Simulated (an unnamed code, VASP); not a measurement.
# AlP in two plane-wave programs, part 2 of 2

Aim: how closely do two programs agree when they are given the same cell, functional and k mesh? The cell is taken from a series of runs on this material, whose earlier steps may have relaxed, scaled, displaced or heated it; both programs get it as it stands.

VASP 6.6.1 and the unnamed code.

So far: Set-up; VASP: zone-centre phonons, PBE.

### 3. The unnamed code: zone-centre phonons, PBE

Level of this step: the unnamed code beside VASP: Kohn-Sham DFT, plane waves, PBE (unnamed code).

The unnamed code runs on its default PAW (the set named soft_2) files.

The same cell, functional and mesh now go to the unnamed code, which takes its cutoff from its data sets.

Input file input.yaml:

```yaml
crystal:
  lattice:
    - [0.0, 2.7675866597, 2.7675866597]
    - [2.7675866597, 0.0, 2.7675866597]
    - [2.7675866597, 2.7675866597, 0.0]
  atoms:
    - { symbol: Al, position: [0.0, 0.0, 0.0] }
    - { symbol: P, position: [0.25, 0.25, 0.25] }
kpoints:
  mp_grid: { grid: [8, 8, 8] }
hamiltonian:
  xc: pbe
scf:
  occupations: { method: fixed }
output:
  eigenvalues: true
phonons:
  method: dfpt
  dielectric: true
  rigid_motions: translations
  qmesh: [4, 4, 4]
  temperatures: { t_max: 1000, t_step: 50 }
  qpath:
    path:
      - [[0.0, 0.0, 0.0], [-0.5, -0.5, 0.0], [-0.375, -0.375, 0.25]]
      - [[-0.375, 0.0, 0.375], [0.0, 0.0, 0.0], [0.0, 0.0, 0.5], [-0.5, -0.25, 0.25], [-0.5, -0.5, 0.0]]
    npoints: 10
```

Started as:

```
$ dft run input.yaml --threads 2 --pin off --max-ram 5120MiB --backend cpu --events-out ev --progress --plain --runs-dir out
```

Numbers of over 12 decimals in the logs are rounded to 6 here.

What it wrote:

```text
Warning: phonons: the dynamical matrix that this run interpolates holds no multipole term above the dipole-dipole one, and a site of this crystal is no centre of inversion, so its interpolated transverse optical and acoustic branches and sound speeds can stay off near Gamma, and the density of states and the thermodynamics with them. What a run solves at a wave vector of phonons.qpoints, Gamma apart, where the deck admits one, is free of this, and under fd what a larger phonons.supercell samples
Engine: dft, x86_64-unknown-linux-gnu
Pseudopotentials: kind: paw
Pseudopotential: Al, paw, valence charge 3, recommended cutoff 420 eV (normal), Al.paw
Pseudopotential: P, paw, valence charge 5, recommended cutoff 420 eV (normal), P.paw
Functional definition: PBE
  parameter kappa = 0.804
  parameter beta = 0.066725
  exchange = pbe_x(kappa = kappa, mu = beta*pi^2/3)
  correlation = pbe_c(beta = beta)
Crystal: 2 atoms, lattice volume = 42.397 Å³
Basis set: ecut = 420 eV, 869 PW (Γ), exchange–correlation on 54×54×54 points (8 copies of the dense FFT grid, shifted against one another)
Bands: 8, of which v1, the nominal top of the filled ones, is band 4 counted from 1 (3 counted from 0)
Symmetry: 24 space group operations
k-points: 95 of 512 (irreducible under 4 space group operations, time reversal used)
Non-local potential: Al, projectors of the file, l = 0: 2, l = 1: 2, l = 2: 1
Non-local potential: P, projectors of the file, l = 0: 2, l = 1: 2, l = 2: 2
PAW form: soft (Blöchl's): semilocal exchange-correlation on the pseudo side does not see the compensation charge
PAW one-centre angular grid: Al, 110 points (default); XC on 64 Gauss nodes
PAW one-centre angular grid: P, 110 points (default); XC on 64 Gauss nodes
Initial density: superposition of atomic densities (neutral atoms: chi_scale 0, normalization atom), corrected by the library's trained network
Initial wavefunctions: pseudopotential atomic-orbital guess
Functional: x = pbe(κ = 0.804, μ = 0.219515), c = pbe(β = 0.066725)
SCF iter   1: F=—  HF=-1294.441251 eV  |F-HF|=—  |Δ(HF+E_count)|=         —  Δρ=1.38e-3  dr2=1.42e-3  ethr=1.77e-3  ⟨swp⟩=5.5  Hψ=5564  notcnv=0  defer=176
preconditioner: auto → none  [insulator: Δε(μ)=1.642 eV  Ē_g=9.772 eV  n_scr=8 (ndim 8)  ℏωp=16.1 eV  f_vac=0.000  ε∞_Penn≈3.7]
SCF iter   2: F=—  HF=-1294.440863 eV  |F-HF|=—  |Δ(HF+E_count)|=   3.88e-4  Δρ=4.15e-4  dr2=6.38e-5  ethr=1.77e-5  ⟨swp⟩=2.6  Hψ=2025  notcnv=0  defer=186
SCF iter   3: F=—  HF=-1294.440923 eV  |F-HF|=—  |Δ(HF+E_count)|=   6.00e-5  Δρ=1.78e-4  dr2=9.64e-6  ethr=7.97e-7  ⟨swp⟩=2.2  Hψ=1083  notcnv=0  defer=179
SCF iter   4: F=—  HF=-1294.440935 eV  |F-HF|=—  |Δ(HF+E_count)|=   1.24e-5  Δρ=2.14e-5  dr2=3.47e-7  ethr=1.21e-7  ⟨swp⟩=2.6  Hψ=1170  notcnv=0  defer=157
SCF iter   5: F=—  HF=-1294.440935 eV  |F-HF|=—  |Δ(HF+E_count)|=   2.29e-8  Δρ=4.64e-6  dr2=1.19e-8  ethr=4.33e-9  ⟨swp⟩=2.2  Hψ=1134  notcnv=0  defer=133
SCF iter   6: F=—  HF=-1294.440935 eV  |F-HF|=—  |Δ(HF+E_count)|=  5.79e-10  Δρ=1.36e-6  dr2=1.23e-9  ethr=1.48e-10  ⟨swp⟩=2.8  Hψ=1318  notcnv=0  defer=132
SCF iter   7: F=—  HF=-1294.440935 eV  |F-HF|=—  |Δ(HF+E_count)|=  3.58e-10  Δρ=4.50e-7  dr2=1.35e-10  ethr=1.53e-11  ⟨swp⟩=2.2  Hψ=1111  notcnv=0  defer=133
SCF iter   8: F=-1294.440935 eV  HF=-1294.440935 eV  |F-HF|=1.82e-12  |Δ(HF+E_count)|=  4.23e-11  Δρ=6.41e-8  dr2=2.81e-12  ethr=1.25e-12  ⟨swp⟩=9.4  Hψ=5633  notcnv=0
SCF 1 converged in 8 iterations: F = -1294.440935 eV  dr2 = 2.81e-12
  greatest PAW one-centre occupation: 0.780 electrons in one spin orbital (limit 2), on the P atom at site 1 (counted from 0), in its partial waves of l = 0
DFPT response loops at Γ: preconditioner auto → none (the input reference at scf.mixing.eps_inf says where Resta's filter doesn't serve); β = 0.50; Broyden in place of MSR1
── the response to a field inside a basis, on 8×8×8 k-points: an SCF that follows is theirs, and a resumed run solves both again ──
Bands: 5, of which v1, the nominal top of the filled ones, is band 4 counted from 1 (3 counted from 0)
k-points: 60 of 512 (irreducible under 6 space group operations, time reversal used)
Initial density: handed on by an earlier stage of this run
Initial wavefunctions: pseudopotential atomic-orbital guess (no wavefunctions were taken with the density)
Eigensolver: Dense (60 Hₖ)
SCF iter   1: F=—  HF=-1294.441564 eV  |F-HF|=—  |Δ(HF+E_count)|=         —  Δρ=4.99e-5  dr2=1.06e-6  ethr=1.00e-1
preconditioner: auto → none  [insulator: Δε(μ)=1.850 eV  Ē_g=7.675 eV  n_scr=8 (ndim 8)  ℏωp=16.1 eV  f_vac=0.000  ε∞_Penn≈5.4]
SCF iter   2: F=-1294.441564 eV  HF=-1294.441564 eV  |F-HF|=1.64e-7  |Δ(HF+E_count)|=   1.63e-7  Δρ=2.25e-5  dr2=7.29e-8  ethr=1.33e-8
SCF 1 converged in 2 iterations: F = -1294.441564 eV  dr2 = 7.29e-8
DFPT response loops at Γ: mixed as the last ones told, above
WARN: field response: ε∞ stands inside a basis, on 8×8×8 points; the force constants stand on the 8×8×8 k-mesh, whose period is 13.14 times the interband length at k = (0.0000, 0.0000, 0.0000), direct gap 2.960 eV, under 14: take them and everything formed from them as unconverged, and compare with a denser kpoints.mp_grid
NSCF: frozen V_eff on 29 k-points
NSCF: frozen V_eff on 576 k-points
[...]
Harris-Foulkes:  -1294.440935 eV  (|F-HF|=1.82e-12)
Internal energy: -1294.440935 eV  (E = F + TS)
E sigma→0 (E₀):  -1294.440935 eV
Fermi energy:    4.657328 eV
--- Per-component energies (eV) ---
  E_band       = 2.507679
  E_kinetic    = 92.646821
  E_local      = -85.229691  (includes V_loc(G=0)·N_el)
  E_nonlocal   = 44.301679
  E_hartree    = 25.742585
  E_xc         = -101.058206
  E_vxc        = -89.437236  (∫ρ·V_xc dr)
  E_paw        = -1036.784514  (= ΣΔE_a)
  E_vpaw       = -11.259076  (= ΣTr[D̂ρ^β])
  E_aug_tail   = 0.000001  (compensation charges beyond the density's cutoff)
  E_ewald      = -234.059610
  E_smearing   = -0.000000  (= −TS)
  E_closure    = 0.000000  (closes the sum)
  Σ components = -1294.440935   (vs F -1294.440935, Δ=0.00e0)
--- Band table (eV; the first three rows and the last of 95) ---
  k-point 0: bands = ["-6.6122", "4.6573", "4.6573", "4.6573", "7.6171", "9.1626", "9.1626", "9.1626"]
  k-point 1: bands = ["-6.4481", "3.4475", "4.5153", "4.5153", "8.1244", "9.4343", "9.4343", "9.5906"]
  k-point 2: bands = ["-5.9877", "1.5588", "4.2315", "4.2315", "7.8203", "9.7441", "9.7441", "11.3315"]
  k-point 94: bands = ["-4.3693", "-0.1540", "1.6407", "1.9816", "8.9716", "10.3927", "10.7706", "10.8959"]
--- Phonons (Γ-DFPT): 2 representative perturbations + reference, on 95 of 512 k-points (Σ response iterations 6) ---
  k mesh reduced under 4 symmetry operations, with k and −k counted as one. Each operation leaves every solved perturbation unchanged. A smaller set is not considered because the run solves the response to a homogeneous field
  ASR residual: 5.136e-5 → 0.000e0 eV/Å²; symmetrization residual: 4.678e-7 eV/Å²
  ASR residual per site (eV/Å²): 3.65e-5 5.14e-5
  Γ frequencies (cm⁻¹): 0.00 0.00 0.00 418.98 418.98 418.98
  ε∞ (high-frequency dielectric tensor):
        8.150241    -0.000000     0.000000
       -0.000000     8.150241     0.000000
        0.000000     0.000000     8.150241
  ε⁰ (static dielectric tensor: ions relaxed, cell fixed):
       10.481622    -0.000000     0.000000
       -0.000000    10.481622     0.000000
        0.000000     0.000000    10.481622
  ε⁰ − ε∞ (ionic part):
        2.331381    -0.000000     0.000000
       -0.000000     2.331381     0.000000
        0.000000     0.000000     2.331381
  softest optical mode at Γ: 418.98 cm⁻¹; the repairs (sum rule, projections) moved no ω² at Γ by more than (0.69 cm⁻¹)²
  Born effective charges Z* (e; rows j = field, columns β = displacement):
    site 0:
         2.25497   -0.00000    0.00000
        -0.00000    2.25497    0.00000
         0.00000    0.00000    2.25497
    site 1:
        -2.25497    0.00000   -0.00000
         0.00000   -2.25497   -0.00000
        -0.00000   -0.00000   -2.25497
  Z* charge neutrality: 3.313e-4 e pre-enforcement
  solved inside a basis spanned on kpoints, on 8×8×8 k-points, its susceptibility summed on 12×12×12: ε∞ is read to err by 2.2e-2, Z* by 7.6e-3 e (field_mesh: kpoints solves on kpoints); Z* is corrected for what the basis lacks
  optical modes at Γ without the LO–TO term, one row a degenerate level:
      ω (cm⁻¹)  modes    IR ((D/Å)²/amu)
        418.98      3            24.4060
  optical modes at Γ + LO–TO along q̂ = [1.0000, 0.0000, 0.0000]:
      ω (cm⁻¹)  modes    IR ((D/Å)²/amu)
        418.98      2            16.2707
        475.14      1             8.1353
  optical modes at Γ + LO–TO along q̂ = [0.0000, 1.0000, 0.0000]:
      ω (cm⁻¹)  modes    IR ((D/Å)²/amu)
        418.98      2            16.2707
        475.14      1             8.1353
  optical modes at Γ + LO–TO along q̂ = [0.0000, 0.0000, 1.0000]:
      ω (cm⁻¹)  modes    IR ((D/Å)²/amu)
        418.98      2            16.2707
        475.14      1             8.1353
--- Phonons (arbitrary-q DFPT): 8 irreducible q on the 4×4×4 mesh ---
  q = [0.0000, 0.0000, 0.0000] (star 1, of the zone-centre solve; hermiticity 1.01e-7, symmetrization 7.63e-16): -0.00 0.00 0.00 418.98 418.98 418.98
  q = [0.0000, 0.0000, 0.2500] (star 8, 2 solved perturbations on 288 of 512 k-point pairs; hermiticity 8.56e-8, symmetrization 6.77e-15): 87.14 87.14 204.62 408.27 408.27 446.27
  q = [0.0000, 0.0000, -0.5000] (star 4, 2 solved perturbations on 150 of 512 k-point pairs; hermiticity 2.37e-8, symmetrization 4.39e-15): 109.56 109.56 330.82 381.18 403.44 403.44
  q = [0.0000, 0.2500, 0.2500] (star 6, 4 solved perturbations in 528 linear systems a pass and spin channel, the states on 164 of 512 k-point pairs; hermiticity 3.25e-8, symmetrization 3.75e-15): 119.91 119.91 209.11 397.26 397.26 453.49
  q = [0.0000, 0.2500, -0.5000] (star 24, 4 solved perturbations in 1600 linear systems a pass and spin channel, the states on 512 of 512 k-point pairs; hermiticity 3.33e-8, symmetrization 3.49e-15): 137.75 180.57 288.97 378.73 391.66 411.65
  q = [0.0000, 0.2500, -0.2500] (star 12, 4 solved perturbations in 904 linear systems a pass and spin channel, the states on 288 of 512 k-point pairs; hermiticity 7.26e-8, symmetrization 4.66e-15): 126.29 178.09 258.34 381.95 396.24 420.86
  q = [0.0000, -0.5000, -0.5000] (star 3, 4 solved perturbations in 308 linear systems a pass and spin channel, the states on 95 of 512 k-point pairs; hermiticity 9.10e-8, symmetrization 3.80e-15): 147.82 147.82 340.69 387.08 387.08 397.58
  q = [0.2500, -0.5000, -0.2500] (star 6, 4 solved perturbations in 502 linear systems a pass and spin channel, the states on 164 of 512 k-point pairs; hermiticity 4.07e-8, symmetrization 5.02e-15): 176.36 196.69 310.28 343.94 390.06 405.34
  sum rule: each row above includes the acoustic sum rule's correction from the zone centre's row sums; it moved no ω² by more than (0.67 cm⁻¹)²
  mesh force constants: q→R imaginary residual 1.71e-18; ASR residual 5.136e-5 → 0.000e0 eV/Å²; symmetrization residual 5.329e-15 eV/Å²
  interpolated dispersion: 63 rows × 6 modes
  density of states and harmonic sums: on the 20×20×20 q-mesh, interpolated from the force constants of a 4×4×4 supercell (with the dipole–dipole term)
  largest difference from the sums on the solved wave vectors: F 9.36e-3 eV, S 1.34e-5 and C_V 4.00e-6 eV/K
  zero-point energy: 0.108684 eV/cell   skipped modes (ω ≤ 0): 3   left out of the sums: 6.25e-5 of the cell's modes: C_V's classical limit lies that fraction below 3 k_B per atom; for a crystal, a wire or a layer, F and S can be off by more, and a phonons.interpolated_qmesh denser along its periods is the remedy for the sampling
[key lines of the parts left out:]
SCF converged after 8 iterations
Free energy (F): -1294.440935 eV
```

Wall time 2 min (2 threads of Intel Xeon Platinum 8375C at 2.90GHz (Ice Lake), shared host).

Reading the cycles: dr2 is the Hartree energy of the density residual (eV), the measure of convergence; HF is the Harris–Foulkes estimate of the energy, which meets the free energy F at convergence.

### 4. Comparison

Known differences besides the potentials themselves: fixed occupations in the unnamed code, narrow Gaussian smearing in VASP; VASP's run holds the zone centre alone; VASP's response is taken on the typed mesh, the unnamed code refines its own for the field response alone; the cutoff is 420 eV in the unnamed code and 500 eV in VASP. Total energies have different zeros and are not compared.

Both answers:

| quantity | unnamed code | VASP | difference |
| --- | --- | --- | --- |
| ε∞ xx | 8.15 | 8.39 | -2.84 % |
| ε∞ yy | 8.15 | 8.39 | -2.84 % |
| ε∞ zz | 8.15 | 8.39 | -2.84 % |
| Born charge of Al1 (mean of the diagonal) (e) | 2.25 | 2.27 | -0.02 |
| Born charge of P2 (mean of the diagonal) (e) | -2.25 | -2.27 | +0.02 |
| optical mode 1 to 3 (cm⁻¹) | 419.0 | 418.2 | +0.18 % |

Modes are paired by rising frequency, not by their patterns, so a pair may set unlike modes beside each other; they are those without the splitting of longitudinal modes.

### 5. Summary of results

```json
{
 "r.m.s. difference of the optical zone-centre modes, each program's sorted by frequency (zone-centre phonons, PBE)": "0.75 cm⁻¹",
 "difference in ε∞ xx (zone-centre phonons, PBE)": "-2.8 %"
}
```

The r.m.s. difference of the optical zone-centre modes, each program's sorted by frequency is 0.75 cm⁻¹ (zone-centre phonons, PBE). Among the rows given in per cent, the largest difference of the zone-centre phonons, PBE pair is in ε∞ xx, -2.8 %. How closely two codes agree says nothing of how well the functional describes the real material.

[Lines on the potential files, build, host, timing and source positions are cut from VASP's logs without a mark.]

[Logs are printed without paths, hosts, clocks, repeated set-up lines and the standing remarks that a program may print on its own settings, such as how far it seeks lower states.]

[Hosts, paths, dates, database ids (printed as entryN), source tags and the programs' standing remarks are cut or masked in the printed files.]

[VASP runs that did not converge can be left out without a line of their own.]
